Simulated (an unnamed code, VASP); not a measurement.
# Cross-check of CsSnI3 between VASP and the unnamed code, part 2 of 2

One calculation is typed for both programs; each brings its own data sets. How far apart do they land? The cell is taken from a series of runs on this material, whose earlier steps may have relaxed, scaled, displaced or heated it; both programs get it as it stands.

VASP 6.6.1 and the unnamed code.

So far. Step 2 (VASP: single point, HSE06): The run ends at a pressure of 0.42 GPa.

## (3) the unnamed code: single point, HSE06

Level of this step: the unnamed code beside VASP: Kohn-Sham DFT, plane waves, HSE06 (unnamed code).

The unnamed code runs on its PAW soft_1 files.

The same cell, functional and mesh now go to the unnamed code, which takes its cutoff from its data sets.

input.yaml

```yaml
crystal:
  lattice:
    - [6.286228, 0.0, 0.0]
    - [0.0, 6.286228, 0.0]
    - [0.0, 0.0, 6.47481484]
  atoms:
    - { symbol: Cs, position: [0.5, 0.5, 0.5] }
    - { symbol: Sn, position: [0.0, 0.0, 0.0] }
    - { symbol: I, position: [0.5, 0.0, 0.0] }
    - { symbol: I, position: [0.0, 0.0, 0.5] }
    - { symbol: I, position: [0.0, 0.5, 0.0] }
kpoints:
  mp_grid: { grid: [2, 2, 2] }
  band_path:
    path: [[0.0, 0.0, 0.0], [0.0, 0.5, 0.0], [0.5, 0.5, 0.0], [0.5, 0.5, 0.5]]
    npoints: 1
hamiltonian:
  xc: hse06
  pseudopotentials: { kind: paw, paw: { folder: soft_1 } }
scf:
  occupations: { method: fixed }
  n_extra_bands: 5
output:
  eigenvalues: true
```

On the command line:

```bash
> dft run input.yaml --threads 2 --pin off --max-ram 73728MiB --backend cuda --events-out ev --progress --plain --runs-dir out --devices 1 --max-vram 13GiB
```

Numbers of over 12 decimals in the logs are rounded to 6 here.

The log of the run:

```text
scf.n_extra_bands = 5 over 37 filled bands (N_el = 74.0): the run solves 42 bands
GPUs: using 1 of 1 available (devices: 1).
Engine: dft, x86_64-unknown-linux-gnu
Pseudopotentials: kind: paw
Pseudopotential: Cs, paw, valence charge 9, recommended cutoff 420 eV (normal), soft_1/Cs.paw
Pseudopotential: Sn, paw, valence charge 14, recommended cutoff 420 eV (normal), soft_1/Sn.paw
Pseudopotential: I, paw, valence charge 17, recommended cutoff 420 eV (normal), soft_1/I.paw
Functional definition: HSE06
  parameter a = 0.25
  parameter omega = 0.11/bohr
  exchange = pbe_x - a*pbe_x_sr(omega) + a*exact_x_sr(omega)
  correlation = pbe_c
davidson cushion auto → on  (no smearing: the cushion is to keep the highest requested band from converging to the state above it; pin scf.eigensolver.cushion to override)
device memory: the entry about to start is reckoned to put 2.2 GiB on a device that reports 45.9 GiB free (of which the cap on the GPU budget leaves the run 13.0 GiB)
GPU FFT provider: cuFFT
GPU libraries: cuBLAS 13.8.2, cuFFT 12.4.0, cuSOLVER 12.3.4
Crystal: 5 atoms, lattice volume = 255.863 Å³
Basis set: ecut = 420 eV, 5017 PW (Γ)
Bands: 42, of which v1, the nominal top of the filled ones, is band 37 counted from 1 (36 counted from 0)
Symmetry: 16 space group operations
Space group: P4/mmm (ITA 123), of the structure as read, at distance tolerance 6.3e-5 Å
k-points: 6 of 8
Non-local potential: Cs, projectors of the file, l = 0: 3, l = 1: 2, l = 2: 2, l = 3: 2
Non-local potential: Sn, projectors of the file, l = 0: 2, l = 1: 2, l = 2: 2, l = 3: 1
Non-local potential: I, projectors of the file, l = 0: 2, l = 1: 2, l = 2: 2, l = 3: 1
PAW form: soft (Blöchl's): semilocal exchange-correlation on the pseudo side does not see the compensation charge
PAW frozen core: Cs, regenerated for the run's functional, and the local potential with it (the file was generated under x = pbe(κ = 0.804, μ = 0.219515), c = pbe(β = 0.066725))
PAW frozen core: Sn, regenerated for the run's functional, and the local potential with it (the file was generated under x = pbe(κ = 0.804, μ = 0.219515), c = pbe(β = 0.066725))
PAW frozen core: I, regenerated for the run's functional, and the local potential with it (the file was generated under x = pbe(κ = 0.804, μ = 0.219515), c = pbe(β = 0.066725))
PAW one-centre angular grid: Cs, 194 points (default); XC on 96 Gauss nodes
PAW one-centre angular grid: Sn, 590 points (default); XC on 64 Gauss nodes
PAW one-centre angular grid: I, 590 points (default); XC on 96 Gauss nodes
Initial density: superposition of atomic densities (chi_scale 0.1, normalization cell, long waves kept (reshape's long-wave potential 0.01 eV rms))
Initial wavefunctions: pseudopotential atomic-orbital guess
GPU buffer pool allocated for 91125 grid points (all kernels)
GPU transforms: local potential and band sums: pruned to the plane-wave sphere, on 45×45×45
Functional: x = pbe(κ = 0.804, μ = 0.219515), c = pbe(β = 0.066725), warm-up for x = pbe(κ = 0.804, μ = 0.219515) + 0.25 (exact − pbe) at short range (hse, ω = 0.207870 Å⁻¹), c = pbe(β = 0.066725); HSE06 as pw.x's `hse` composes it (authors' and Libxc's form: `xc: wpbeh`)
SCF iter   1: F=—  HF=-34239.123878 eV  |F-HF|=—  |Δ(HF+E_count)|=         —  Δρ=2.21e-2  dr2=2.41e0  ethr=1.00e-1  ⟨swp⟩=6.5  Hψ=668  notcnv=0
preconditioner: auto → none  [insulator: Δε(μ)=0.098 eV  Ē_g=8.915 eV  n_scr=40 (ndim 8)  ℏωp=13.1 eV  f_vac=0.105]
iter 2 solved again at ethr=2.35e-4 eV; its pass at ethr=3.26e-3 eV (dr2=1.74e-1 eV) is discarded
SCF iter   2: F=—  HF=-34238.204730 eV  |F-HF|=—  |Δ(HF+E_count)|=   9.19e-1  Δρ=6.67e-3  dr2=1.73e-1  ethr=2.35e-4  ⟨swp⟩=7.2  Hψ=1439  notcnv=0  defer=9
SCF iter   3: F=—  HF=-34238.177881 eV  |F-HF|=—  |Δ(HF+E_count)|=   2.68e-2  Δρ=2.88e-3  dr2=1.74e-2  ethr=2.33e-4  ⟨swp⟩=5.7  Hψ=693  notcnv=0
SCF iter   4: F=—  HF=-34238.186816 eV  |F-HF|=—  |Δ(HF+E_count)|=   8.93e-3  Δρ=9.89e-4  dr2=2.25e-3  ethr=2.34e-5  ⟨swp⟩=5.3  Hψ=671  notcnv=0
SCF iter   5: F=—  HF=-34238.188537 eV  |F-HF|=—  |Δ(HF+E_count)|=   1.72e-3  Δρ=1.40e-4  dr2=4.04e-5  ethr=3.04e-6  ⟨swp⟩=4.7  Hψ=740  notcnv=0  defer=1
SCF iter   6: F=-34238.188553 eV  HF=-34238.188552 eV  |F-HF|=7.46e-7  |Δ(HF+E_count)|=   1.46e-5  Δρ=4.54e-5  dr2=3.21e-6  ethr=5.47e-8  ⟨swp⟩=5.0  Hψ=841  notcnv=0
SCF 1 stopped early in 6 iterations: F = -34238.188553 eV  dr2 = 3.21e-6
  greatest PAW one-centre occupation: 0.999 electrons in one spin orbital (limit 2), on the I atom at site 4 (counted from 0), in its partial waves of l = 2
device memory: the entry about to start is reckoned to put 2.7 GiB on a device that reports 45.9 GiB free (of which the cap on the GPU budget leaves the run 13.0 GiB)
GPU FFT provider: cuFFT
GPU libraries: cuBLAS 13.8.2, cuFFT 12.4.0, cuSOLVER 12.3.4
Initial density: handed on by an earlier stage of this run
Initial wavefunctions: those handed on with the density
GPU buffer pool allocated for 91125 grid points (all kernels)
GPU transforms: local potential and band sums: pruned to the plane-wave sphere, on 45×45×45
Functional: x = pbe(κ = 0.804, μ = 0.219515) + 0.25 (exact − pbe) at short range (hse, ω = 0.207870 Å⁻¹), c = pbe(β = 0.066725); HSE06 as pw.x's `hse` composes it (authors' and Libxc's form: `xc: wpbeh`)
Exchange kernel: α = 0.2500, screened, ω = 0.2079 Å⁻¹, Wigner–Seitz truncation, v(0) = 995.5146 eV·Å³, q-mesh 2×2×2, nearest image of the exchange supercell L = 12.57 Å, pair-density grid 27×27×27, without the augmentation charges, whose exchange is taken in its separable form by FFT convolution over the k-point mesh (sized by the pseudopotential files, 45×45×45 at the most), smooth part of the exact exchange by density-matrix convolution in up to 2.62 GiB of GPU memory as planned if the GPU has room (build and FFT work areas not counted)
Frozen-core exchange: fock
SCF iter   1: F=—  HF=-34261.395404 eV  |F-HF|=—  |Δ(HF+E_count)|=         —  Δρ=2.30e-3  dr2=2.54e-2  ethr=4.34e-8  ⟨swp⟩=10.0  Hψ=1503  notcnv=0
preconditioner: auto → none  [insulator: Δε(μ)=0.964 eV  Ē_g=10.073 eV  n_scr=40 (ndim 8)  ℏωp=13.1 eV  f_vac=0.173]
SCF iter   2: F=—  HF=-34261.386007 eV  |F-HF|=—  |Δ(HF+E_count)|=   9.40e-3  Δρ=7.95e-4  dr2=2.61e-3  ethr=4.34e-8  ⟨swp⟩=7.5  Hψ=1176  notcnv=0
SCF iter   3: F=—  HF=-34261.395832 eV  |F-HF|=—  |Δ(HF+E_count)|=   9.82e-3  Δρ=4.18e-4  dr2=5.21e-4  ethr=4.34e-8  ⟨swp⟩=7.0  Hψ=1109  notcnv=0  defer=2
SCF iter   4: F=—  HF=-34261.395668 eV  |F-HF|=—  |Δ(HF+E_count)|=   1.64e-4  Δρ=8.02e-5  dr2=2.69e-5  ethr=4.34e-8  ⟨swp⟩=4.7  Hψ=761  notcnv=0
SCF iter   5: F=-34261.395782 eV  HF=-34261.395785 eV  |F-HF|=3.05e-6  |Δ(HF+E_count)|=   1.18e-4  Δρ=3.56e-5  dr2=5.45e-6  ethr=1.93e-8  ⟨swp⟩=4.5  Hψ=865  notcnv=0
SCF 2 stopped early in 5 iterations: F = -34261.395782 eV  dr2 = 5.45e-6
  greatest PAW one-centre occupation: 0.999 electrons in one spin orbital (limit 2), on the I atom at site 2 (counted from 0), in its partial waves of l = 2
hybrid outer 1: dexx = +1.091e-2 eV, tail = 7.94e-5 eV
GPU FFT provider: cuFFT
GPU libraries: cuBLAS 13.8.2, cuFFT 12.4.0, cuSOLVER 12.3.4
GPU buffer pool allocated for 91125 grid points (all kernels)
GPU transforms: local potential and band sums: pruned to the plane-wave sphere, on 45×45×45
Exchange kernel: α = 0.2500, screened, ω = 0.2079 Å⁻¹, Wigner–Seitz truncation, v(0) = 995.5146 eV·Å³, q-mesh 2×2×2, nearest image of the exchange supercell L = 12.57 Å, pair-density grid 27×27×27, without the augmentation charges, whose exchange is taken in its separable form by FFT convolution over the k-point mesh (sized by the pseudopotential files, 45×45×45 at the most), smooth part of the exact exchange by density-matrix convolution in up to 2.62 GiB of GPU memory as planned if the GPU has room (build and FFT work areas not counted)
Frozen-core exchange: fock
SCF iter   1: F=—  HF=-34261.395317 eV  |F-HF|=—  |Δ(HF+E_count)|=         —  Δρ=2.68e-5  dr2=1.62e-6  ethr=5.36e-7  ⟨swp⟩=3.2  Hψ=584  notcnv=0
preconditioner: auto → none  [insulator: Δε(μ)=0.940 eV  Ē_g=10.044 eV  n_scr=40 (ndim 8)  ℏωp=13.1 eV  f_vac=0.177]
SCF iter   2: F=—  HF=-34261.395320 eV  |F-HF|=—  |Δ(HF+E_count)|=   3.26e-6  Δρ=1.00e-5  dr2=2.29e-7  ethr=1.73e-9  ⟨swp⟩=5.2  Hψ=880  notcnv=0
SCF iter   3: F=-34261.395320 eV  HF=-34261.395320 eV  |F-HF|=2.97e-9  |Δ(HF+E_count)|=   4.53e-8  Δρ=4.86e-6  dr2=4.01e-8  ethr=2.68e-10  ⟨swp⟩=4.0  Hψ=646  notcnv=0
SCF 3 converged in 3 iterations: F = -34261.395320 eV  dr2 = 4.01e-8
hybrid outer 2: dexx = +2.682e-6 eV, tail = 1.64e-7 eV, Δε = 4.68e-3 eV (about 2.76e-4 eV left of the loop's levels)
the search or the solves at the SCF's close seem to have found levels that the self-consistency loop had missed (the run counts 1). By its estimate they hold under 1e-12 electrons; where the run keeps them, the occupations were computed again with them
device memory: the entry about to start is reckoned to put 1.2 GiB on a device that reports 45.3 GiB free (of which the cap on the GPU budget leaves the run 13.0 GiB)
NSCF: frozen V_eff on 4 k-points
hybrid SCF converged: 2 outer / 8 inner (+6 warm-up), last move |dexx| = 2.68e-6 eV, tail = 1.64e-7 eV
Stability not checked: this state was not tested for a lower state beside it, because the functional holds exact exchange (a hybrid, or Hartree-Fock), whose exchange loop this test does not read (fock_operator; see scf.lower_state_search)
Free energy (F): -34261.395320 eV
Frozen-core exchange: fock
Harris-Foulkes:  -34261.395320 eV  (|F-HF|=2.97e-9)
Internal energy: -34261.395320 eV  (E = F + TS)
E sigma→0 (E₀):  -34261.395320 eV
Fermi energy:    3.983750 eV
--- Per-component energies (eV) ---
  E_band       = -1609.801049
  E_kinetic    = 784.798916
  E_local      = -9722.123835  (includes V_loc(G=0)·N_el)
  E_nonlocal   = 506.585890
  E_hartree    = 4417.685559
  E_xc         = -506.477013
  E_vxc        = -441.709632  (∫ρ·V_xc dr)
  E_exx        = -202.728689  (= α·E_x^exact, valence–valence)
  E_paw        = -23721.831402  (= ΣΔE_a)
  E_vpaw       = -1167.257829  (= ΣTr[D̂ρ^β])
  E_aug_tail   = -0.007220  (compensation charges beyond the density's cutoff)
  E_ewald      = -5816.326077
  E_core_change = -0.971448  (= ΣΔE_core)
  E_smearing   = -0.000000  (= −TS)
  E_closure    = 0.000000  (closes the sum)
  Σ components = -34261.395320   (vs F -34261.395320, Δ=7.28e-12)
--- Band table (eV; the first three rows and the last of 6) ---
  k-point 0: bands = [... 33 lower, 1.8137, 1.9494, 1.9494, 1.9768, 7.1625, 8.1918, 8.2586, 8.5105, ... 1 higher]
  k-point 1: bands = [... 33 lower, 1.6745, 1.8541, 1.8541, 2.3656, 5.7681, 8.5761, 8.8796, 9.2043, ... 1 higher]
  k-point 2: bands = [... 33 lower, 1.6721, 1.8400, 1.8589, 2.5378, 5.8066, 8.6350, 8.6952, 8.8861, ... 1 higher]
  k-point 5: bands = [... 33 lower, 2.3619, 2.3619, 2.4106, 3.9838, 4.9232, 5.0980, 5.0980, 8.0242, ... 1 higher]
```

Run time: 16 s. Hardware: 1 × NVIDIA H100 80GB HBM3 (shared by up to 6 runs) with 2 threads of AMD EPYC 7R13 (Zen 3), shared host; peak memory 1.2 GiB.

In the SCF lines HF is the Harris–Foulkes energy and dr2 the Hartree energy of the density residual, in eV; the loop may stop once dr2 is under the threshold and the program's other checks hold. Hψ counts applications of the Hamiltonian.

## (4) Comparison

Known differences besides the potentials themselves: exact exchange at q = 0 is treated differently, which shows on coarse meshes; VASP keeps PBE cores, the unnamed code makes them for the functional; fixed occupations in the unnamed code, narrow Gaussian smearing in VASP; the data sets hold 74 valence electrons in the unnamed code (on its PAW soft_1 files) and 44 in VASP; the cutoff is 420 eV in the unnamed code and 400 eV in VASP; VASP takes a coarser grid for exact exchange (PRECFOCK = Fast). Total energies have different zeros and are not compared.

Both answers:

```
              quantity  unnamed  VASP  difference
gap on the k mesh (eV)   0.939  0.942      -0.003
```

A gap on the mesh is an upper bound, since the band edges may lie between its points.

## (5) What came out

| Item | Value |
| --- | --- |
| difference in gap on the k mesh (single point, HSE06) | -0.0026 eV |

What this shows: The difference in gap on the k mesh is -0.0026 eV (single point, HSE06), within the 0.08 eV picked in this series as the mark of a large difference. The data sets hold unlike numbers of valence electrons (74 in the unnamed code and 44 in VASP), so part of the differences may come from the potentials. Such differences can come from data sets, numerical settings and the points named under the comparisons, not from the functional's error against experiment.

[Lines on the potential files, build, host, timing and source positions are cut from VASP's logs without a mark.]

[Logs are printed without paths, hosts, clocks, repeated set-up lines and the standing remarks that a program may print on its own settings, such as how far it seeks lower states.]

[Hosts, paths, dates, database ids (printed as entryN), source tags and the programs' standing remarks are cut or masked in the printed files.]

[VASP runs that did not converge can be left out without a line of their own.]
